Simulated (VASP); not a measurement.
# TePd (P6_3/mmc) in VASP: further runs

The runs below take TePd through single point, with r2SCAN.

All numbers are computed with VASP 6.6.1; they aren't measurements. Logs are shortened: lines on timing, memory, paths and dates and some standing lists are left out, and cuts for length are marked.

### 1 The cell of the first run

It takes space group P6_3/mmc (No. 194, hexagonal). The conventional cell has a = 4.152 Å, b = 4.152 Å, c = 5.672 Å, α = 90.00°, β = 90.00°, γ = 120.00°. Within 3.8 Å of Te (site symmetry -6m2) lie 6 Pd at 2.79 Å and 6 Te at 3.71 Å. Within 3.7 Å of Pd (site symmetry -3m) lie 6 Te at 2.79 Å and 2 Pd at 2.84 Å.

### 2 Single point, r2SCAN

Contents of POSCAR:

```
TePd
1.0
    4.1521000000      0.0000000000      0.0000000000
   -2.0760500000      3.5958240791      0.0000000000
    0.0000000000      0.0000000000      5.6719000000
Te Pd
2 2
Direct
    0.3333333333      0.6666666667      0.2500000000
    0.6666666667      0.3333333333      0.7500000000
    0.0000000000      0.0000000000      0.0000000000
    0.0000000000      0.0000000000      0.5000000000
```

Contents of INCAR.step1:

```
SYSTEM = TePd
ALGO = Normal
EDIFF = 1E-4
ENCUT = 520
GGA = PE
ISMEAR = 0
LASPH = .TRUE.
LCHARG = .FALSE.
LREAL = .FALSE.
LWAVE = .TRUE.
NBANDS = 24
NELM = 60
PREC = Accurate
SIGMA = 0.1
```

Contents of INCAR.step2:

```
SYSTEM = TePd
ALGO = Normal
EDIFF = 1E-7
ENCUT = 520
ISIF = 2
ISMEAR = 0
ISTART = 1
LASPH = .TRUE.
LCHARG = .TRUE.
LELF = .TRUE.
LMIXTAU = .TRUE.
LREAL = .FALSE.
LVHAR = .TRUE.
LWAVE = .FALSE.
METAGGA = R2SCAN
NBANDS = 24
NELM = 60
PREC = Accurate
SIGMA = 0.1
```

Contents of KPOINTS:

```
k-points
0
G
  12 12 8
  0 0 0
```

Potentials or basis: VASP PAW PBE potentials, release 64 (Te, Pd).

The run is started by

```bash
$ cat potpaw_PBE.64/Te/POTCAR potpaw_PBE.64/Pd/POTCAR > POTCAR
$ cp INCAR.step1 INCAR
$ mpirun -np 1 vasp_std > vasp.out
$ cp INCAR.step2 INCAR
$ mpirun -np 1 vasp_std > vasp.out
```

OUTCAR:

```text
SYSTEM = TePd
   EDIFF = 1E-7
   ENCUT = 520
   ISIF = 2
   ISMEAR = 0
   ISTART = 1
   LASPH = .TRUE.
   LREAL = .FALSE.
   METAGGA = R2SCAN
   NELM = 60
   PREC = Accurate

 ion  position               nearest neighbor table
   1  0.333  0.667  0.250-   3 2.79   4 2.79   3 2.79   4 2.79   3 2.79   4 2.79
   2  0.667  0.333  0.750-   3 2.79   4 2.79   3 2.79   4 2.79   3 2.79   4 2.79
   3  0.000  0.000  0.000-   1 2.79   2 2.79   2 2.79   1 2.79   2 2.79   1 2.79   4 2.84   4 2.84

   4  0.000  0.000  0.500-   1 2.79   2 2.79   2 2.79   1 2.79   2 2.79   1 2.79   3 2.84   3 2.84

  LATTYP: Found a hexagonal cell.
 ALAT       =     4.1521000000
 C/A-ratio  =     1.3660316466

  Lattice vectors:

 A1 = (   4.1521000000,   0.0000000000,   0.0000000000)
 A2 = (  -2.0760500000,   3.5958240791,   0.0000000000)
 A3 = (   0.0000000000,   0.0000000000,   5.6719000000)

Analysis of symmetry for initial positions (statically):
=====================================================================
 Subroutine PRICEL returns:
 Original cell was already a primitive cell.

 Routine SETGRP: Setting up the symmetry group for a
 hexagonal supercell.

 Subroutine GETGRP returns: Found 24 space group operations
 (whereof 12 operations were pure point group operations)
 out of a pool of 24 trial point group operations.

The static configuration has the point symmetry D_3d.
 The point group associated with its full space group is D_6h.

Analysis of symmetry for dynamics (positions and initial velocities):
=====================================================================
 Subroutine PRICEL returns:
 Original cell was already a primitive cell.

 Routine SETGRP: Setting up the symmetry group for a
 hexagonal supercell.

 Subroutine GETGRP returns: Found 24 space group operations
 (whereof 12 operations were pure point group operations)
 out of a pool of 24 trial point group operations.

The dynamic configuration has the point symmetry D_3d.
 The point group associated with its full space group is D_6h.

 Subroutine INISYM returns: Found 24 space group operations
 (whereof 12 operations are pure point group operations),
 and found     1 'primitive' translations

----------------------------------------------------------------------------------------
[... 89 lines left out ...]
   ISTART =      1    job   : 0-new  1-cont  2-samecut
   ICHARG =      0    charge: 1-file 2-atom 10-const
   ISPIN  =      1    spin polarized calculation?
   LNONCOLLINEAR =      F non collinear calculations
   LSORBIT =      F    spin-orbit coupling
   LASPH  =      T    aspherical Exc in radial PAW
   ENCUT  =  520.0 eV  38.22 Ry    6.18 a.u.   7.72  7.72 10.55*2*pi/ulx,y,z
   NELM   =     60;   NELMIN=  2; NELMDL=  0     # of ELM steps
   EDIFF  = 0.1E-06   stopping-criterion for ELM
   LREAL  =      F    real-space projection
   EDIFFG = 0.1E-05   stopping-criterion for IOM
   NSW    =      0    number of steps for IOM
   IBRION =     -1    ionic relax: 0-MD 1-quasi-New 2-CG
   NFREE  =      0    steps in history (QN), initial steepest desc. (CG)
   ISIF   =      2    stress and relaxation
   ISYM   =      2    0-nonsym 1-usesym 2-fastsym
   POTIM  = 0.5000    time-step for ionic-motion
   TEBEG  =    0.0;   TEEND  =   0.0 temperature during run
   PSTRESS=    0.0 pullay stress
   NELECT =      32.0000    total number of electrons
   NUPDOWN=      -1.0000    fix difference up-down
   EMIN   =  10.00;   EMAX   =-10.00  energy-range for DOS
   EFERMI =   0.00;   METHOD = LEGACY
   ISMEAR =     0;   SIGMA  =   0.10  broadening in eV -4-tet -1-fermi 0-gaus
   EFERMI_NEDOS =   21; number of points for ismear=-14 and -15
   IALGO  =     38    algorithm
   IMIX   =      4    mixing-type and parameters
     AMIX     =   0.40;   BMIX     =  1.00
     AMIX_MAG =   1.60;   BMIX_MAG =  1.00
  volume/ion in A,a.u.               =      21.17       142.87
  Fermi-wavevector in a.u.,A,eV,Ry     =   1.183568  2.236619 19.059494  1.400833
  Thomas-Fermi vector in A             =   2.319800
   LORBIT       =      0    0 simple, 1 ext, 2 COOP (PROOUT), +10 PAW based schemes
   METAGGA = R2SCAN    functional components
   LHFCALC =     F    Hartree Fock is set to
   AEXX    =    0.0000 exact exchange contribution
   IVDW    =     0    specifies the selected vdW correction
   LEPSILON=     F    determine dielectric tensor
   LRPA    =     F    only Hartree local field effects (RPA)
 non-spin polarized calculation
 Gauss-broadening in eV      SIGMA  =   0.10
  energy-cutoff  :      520.00
  volume of cell :       84.68
 maximum number of plane-waves:      2331
 NGX is ok and might be reduce to    32
   NGX = 15   NGY = 15   NGZ = 21

 number of electron      31.9999994 magnetization

 Free energy of the ion-electron system (eV)
  ---------------------------------------------------
  ext. energy  EPLUGINS =         0.00000000
  ---------------------------------------------------
  free energy    TOTEN  =       -98.15216230 eV

  energy without entropy =      -98.13919815  energy(sigma->0) =      -98.14568022

 E-fermi :   9.1485     XC(G=0): -11.7877

 val. band max:        9.1440101900   @ k =   0.3333   0.1667   0.2500
 cond. band min:       9.1536267193   @ k =   0.3333   0.2500   0.0000
 fundamental gap:      0.0096165293
 Fermi energy:         9.1485195585

 k-point     1 :       0.0000    0.0000    0.0000
  band No.  band energies     occupation
      1      -4.8909      2.00000
      2      -2.3809      2.00000
      3       2.3113      2.00000
      4       3.4090      2.00000
      5       3.4090      2.00000
      6       4.4833      2.00000
[... 637 lines left out ...]
     23      16.8060      0.00000
     24      18.1157      0.00000

 [... further k-points ...]
[... 5 lines left out ...]
  --------------------------------------------------------------------------------------
  -------------------------------------------------------------------------------------
  Total        1.5594212      1.5594212      1.7101025      0.0000000      0.0000000      0.0000000
  in kB       29.5038853     29.5038853     32.3547408      0.0000000      0.0000000      0.0000000
  external PRESSURE =      30.4541705 kB  Pullay stress =       0.0000000 kB

 VOLUME and BASIS-vectors are now :
 -----------------------------------------------------------------------------
  energy-cutoff  :      520.00
  volume of cell :       84.68
      direct lattice vectors                 reciprocal lattice vectors
     4.152100000  0.000000000  0.000000000     0.240841984  0.139050184  0.000000000
    -2.076050000  3.595824079  0.000000000     0.000000000  0.278100368  0.000000000
     0.000000000  0.000000000  5.671900000     0.000000000  0.000000000  0.176307763

 POSITION                                       TOTAL-FORCE (eV/Angst)
 -----------------------------------------------------------------------------------
     -0.00000      2.39722      1.41797        -0.000000      0.000000      0.000000
      2.07605      1.19861      4.25392         0.000000     -0.000000      0.000000
      0.00000      0.00000      0.00000        -0.000000     -0.000000      0.000000
      0.00000      0.00000      2.83595        -0.000000     -0.000000      0.000000
 -----------------------------------------------------------------------------------
    total drift:                               -0.000000      0.000000     -0.000000

  FREE ENERGIE OF THE ION-ELECTRON SYSTEM (eV)
  ---------------------------------------------------
  free  energy   TOTEN  =       -98.1521622959 eV

  energy  without entropy=      -98.1391981450  energy(sigma->0) =      -98.14568022
```

OSZICAR.step1:

```text
N       E                     dE             d eps       ncg     rms          rms(c)
DAV:   1     0.172555873054E+03    0.17256E+03   -0.13925E+04  4560   0.118E+03
DAV:   2    -0.116573088660E+02   -0.18421E+03   -0.17200E+03  5352   0.245E+02
DAV:   3    -0.182155458274E+02   -0.65582E+01   -0.64699E+01  5616   0.464E+01
DAV:   4    -0.183047192039E+02   -0.89173E-01   -0.89153E-01  5416   0.567E+00
DAV:   5    -0.183068089730E+02   -0.20898E-02   -0.20897E-02  5792   0.839E-01    0.153E+01
DAV:   6    -0.181558212266E+02    0.15099E+00   -0.30424E-01  5032   0.491E+00    0.904E+00
DAV:   7    -0.181254843284E+02    0.30337E-01   -0.14447E-01  4760   0.327E+00    0.164E+00
DAV:   8    -0.181041230767E+02    0.21361E-01   -0.85288E-02  4792   0.290E+00    0.919E-01
DAV:   9    -0.181043372653E+02   -0.21419E-03   -0.33936E-03  5624   0.320E-01    0.708E-01
DAV:  10    -0.181039631892E+02    0.37408E-03   -0.45171E-03  4776   0.515E-01    0.252E-01
DAV:  11    -0.181037389703E+02    0.22422E-03   -0.32957E-04  4720   0.189E-01    0.208E-01
DAV:  12    -0.181037246055E+02    0.14365E-04   -0.62994E-05  2528   0.461E-02
   1 F= -.18103725E+02 E0= -.18097213E+02  d E =-.130227E-01
```

It took 8 min on 1 thread of AMD EPYC 9R45 (Zen 5), shared host; peak memory 0.31 GiB.

What came out:

```
Free energy            : -98.1522 eV
Pressure               : 3.0 GPa
Band gap on the k mesh : zero (bands 16 and 17 overlap by 1.27 eV)
```

Caveat: the cell stands under pressure; the PAW data sets were made with another functional, which shifts forces and pressure a little; spin-orbit coupling is left out, which moves the levels of the heavy elements.

### 3 Single point, r2SCAN

This run uses another cell than the first one, of 21.73 Å³/atom.

Contents of POSCAR:

```
TePd
1.0
    4.1822878571      0.0000000000      0.0000000000
   -2.0911439286      3.6219675302      0.0000000000
    0.0000000000      0.0000000000      5.7389270224
Te Pd
2 2
Direct
    0.3333333333      0.6666666667      0.2500000000
    0.6666666667      0.3333333333      0.7500000000
    0.0000000000      0.0000000000      0.0000000000
    0.0000000000      0.0000000000      0.5000000000
```

Contents of INCAR.step1:

```
SYSTEM = TePd
ALGO = Normal
EDIFF = 1E-4
ENCUT = 520
GGA = PE
ISMEAR = 0
LASPH = .True.
LCHARG = .False.
LREAL = .False.
LWAVE = .True.
NBANDS = 24
NELM = 60
PREC = Accurate
SIGMA = 0.1
```

Contents of INCAR.step2:

```
SYSTEM = TePd
ALGO = Normal
EDIFF = 1E-7
ENCUT = 520
ISIF = 2
ISMEAR = 0
ISTART = 1
LASPH = .True.
LCHARG = .False.
LMIXTAU = .True.
LREAL = .False.
LWAVE = .False.
METAGGA = R2SCAN
NBANDS = 24
NELM = 60
PREC = Accurate
SIGMA = 0.1
```

Contents of KPOINTS:

```
k-points
0
Gamma
  12 12 8
  0 0 0
```

Potentials or basis: VASP PAW PBE potentials, release 64 (Te, Pd).

The run is started by

```bash
$ cat potpaw_PBE.64/Te/POTCAR potpaw_PBE.64/Pd/POTCAR > POTCAR
$ cp INCAR.step1 INCAR
$ mpirun -np 1 vasp_std > vasp.out
$ cp INCAR.step2 INCAR
$ mpirun -np 1 vasp_std > vasp.out
```

It took 8.5 min on 1 thread of AMD EPYC 9R45 (Zen 5), shared host; peak memory 0.32 GiB.

Results (log left out):

| Quantity | Value |
| --- | --- |
| Free energy | -98.1743 eV |
| Pressure | 0.1 GPa |
| Band gap on the k mesh | zero (bands 16 and 17 overlap by 1.23 eV) |

Levels at points of the mesh, in eV from the Fermi level:
| k point | band 12 | band 13 | band 14 | band 15 | band 16 | band 17 | band 18 | band 19 | band 20 | band 21 |
| --- | --- | --- | --- | --- | --- | --- | --- | --- | --- | --- |
| (0.00, 0.00, 0.00) | -2.24 | -1.19 | -1.19 | -0.39 | 0.37 | 1.76 | 1.76 | 2.79 | 3.74 | 5.57 |
| (0.50, 0.00, 0.00) | -2.84 | -2.40 | -2.23 | -2.22 | -1.54 | 0.81 | 2.20 | 4.17 | 4.40 | 5.12 |
| (0.00, 0.00, 0.50) | -3.13 | -1.84 | -1.84 | 0.81 | 0.81 | 0.81 | 0.81 | 4.82 | 4.82 | 6.19 |
| (0.50, 0.00, 0.50) | -2.86 | -2.67 | -2.67 | -0.44 | -0.44 | 0.47 | 0.47 | 3.61 | 3.61 | 6.80 |

Caveat: the PAW data sets were made with another functional, which shifts forces and pressure a little; spin-orbit coupling is left out, which moves the levels of the heavy elements.

### 4 Single point, r2SCAN (22.39 Å³/atom)

This run uses another cell than the first one, of 22.39 Å³/atom.

Contents of POSCAR:

```
TePd
1.0
    4.2198244695      0.0000000000      0.0000000000
   -2.1099122348      3.6544751901      0.0000000000
    0.0000000000      0.0000000000      5.8064006113
Te Pd
2 2
Direct
    0.3333333333      0.6666666667      0.2500000000
    0.6666666667      0.3333333333      0.7500000000
    0.0000000000      0.0000000000      0.0000000000
    0.0000000000      0.0000000000      0.5000000000
```

Contents of INCAR.step1:

```
PREC = Accurate
ENCUT = 520
ISMEAR = 0
SIGMA = 0.1
LREAL = False
LASPH = True
NELM = 100
NBANDS = 24
GGA = PE
ALGO = Normal
EDIFF = 1E-4
LWAVE = True
LCHARG = False
```

Contents of INCAR.step2:

```
PREC = Accurate
ENCUT = 520
EDIFF = 1E-6
ISMEAR = 0
SIGMA = 0.1
LREAL = False
LASPH = True
NELM = 100
ALGO = Normal
ISIF = 2
LWAVE = False
LCHARG = True
METAGGA = R2SCAN
LMIXTAU = True
LELF = True
LVHAR = True
NBANDS = 24
ISTART = 1
```

Contents of KPOINTS:

```
regular mesh
0
Gamma
  12 12 8
```

The run is started by

```bash
$ cat potpaw_PBE.64/Te/POTCAR potpaw_PBE.64/Pd/POTCAR > POTCAR
$ cp INCAR.step1 INCAR
$ mpirun -np 1 vasp_std > vasp.out
$ cp INCAR.step2 INCAR
$ mpirun -np 1 vasp_std > vasp.out
```

Wall time 8.2 min (1 thread of AMD EPYC 9R45 (Zen 5), shared host); peak memory 0.32 GiB.

The run converged. Its results:

```yaml
Free_energy: -98.1521 eV
Pressure: -2.8 GPa
Band_gap_on_the_k_mesh: zero (bands 16 and 17 overlap by 1.20 eV)
```

Levels at points of the mesh, in eV from the Fermi level:
| k point | band 14 | band 15 | band 16 | band 17 | band 18 | band 19 |
| --- | --- | --- | --- | --- | --- | --- |
| (0.00, 0.00, 0.00) | -1.14 | -0.40 | 0.33 | 1.70 | 1.70 | 2.87 |
| (0.50, 0.00, 0.00) | -2.14 | -2.11 | -1.51 | 0.78 | 2.11 | 4.17 |
| (0.00, 0.00, 0.50) | -1.79 | 0.78 | 0.78 | 0.78 | 0.78 | 4.75 |
| (0.50, 0.00, 0.50) | -2.54 | -0.40 | -0.40 | 0.43 | 0.43 | 3.57 |

Caveat: the PAW data sets were made with another functional, which shifts forces and pressure a little; spin-orbit coupling is left out, which moves the levels of the heavy elements.

### 5 Summary

| cell | gap on the mesh (eV) | pressure (GPa) |
| --- | --- | --- |
| a = 4.152, b = 4.152, c = 5.672 Å, angles 90.0, 90.0, 120.0°, 4 atoms | none | 3.0 |
| a = 4.182, b = 4.182, c = 5.739 Å, angles 90.0, 90.0, 120.0°, 4 atoms | none | 0.1 |
| a = 4.220, b = 4.220, c = 5.806 Å, angles 90.0, 90.0, 120.0°, 4 atoms | none | -2.8 |

Alike in all rows: task single point; level r2SCAN; potentials or basis VASP PAW PBE potentials, release 64 (Te, Pd); no spin polarisation; k mesh 12 × 12 × 8; cutoff (eV) 520; smearing gaussian 0.1 eV.

Caveats: the PAW data sets were made with another functional, which shifts forces and pressure a little; spin-orbit coupling is left out, which moves the levels of the heavy elements; the cell stands under pressure (at least some runs).

Total energies depend on the potentials used, so only differences within one code and one set of settings carry meaning.
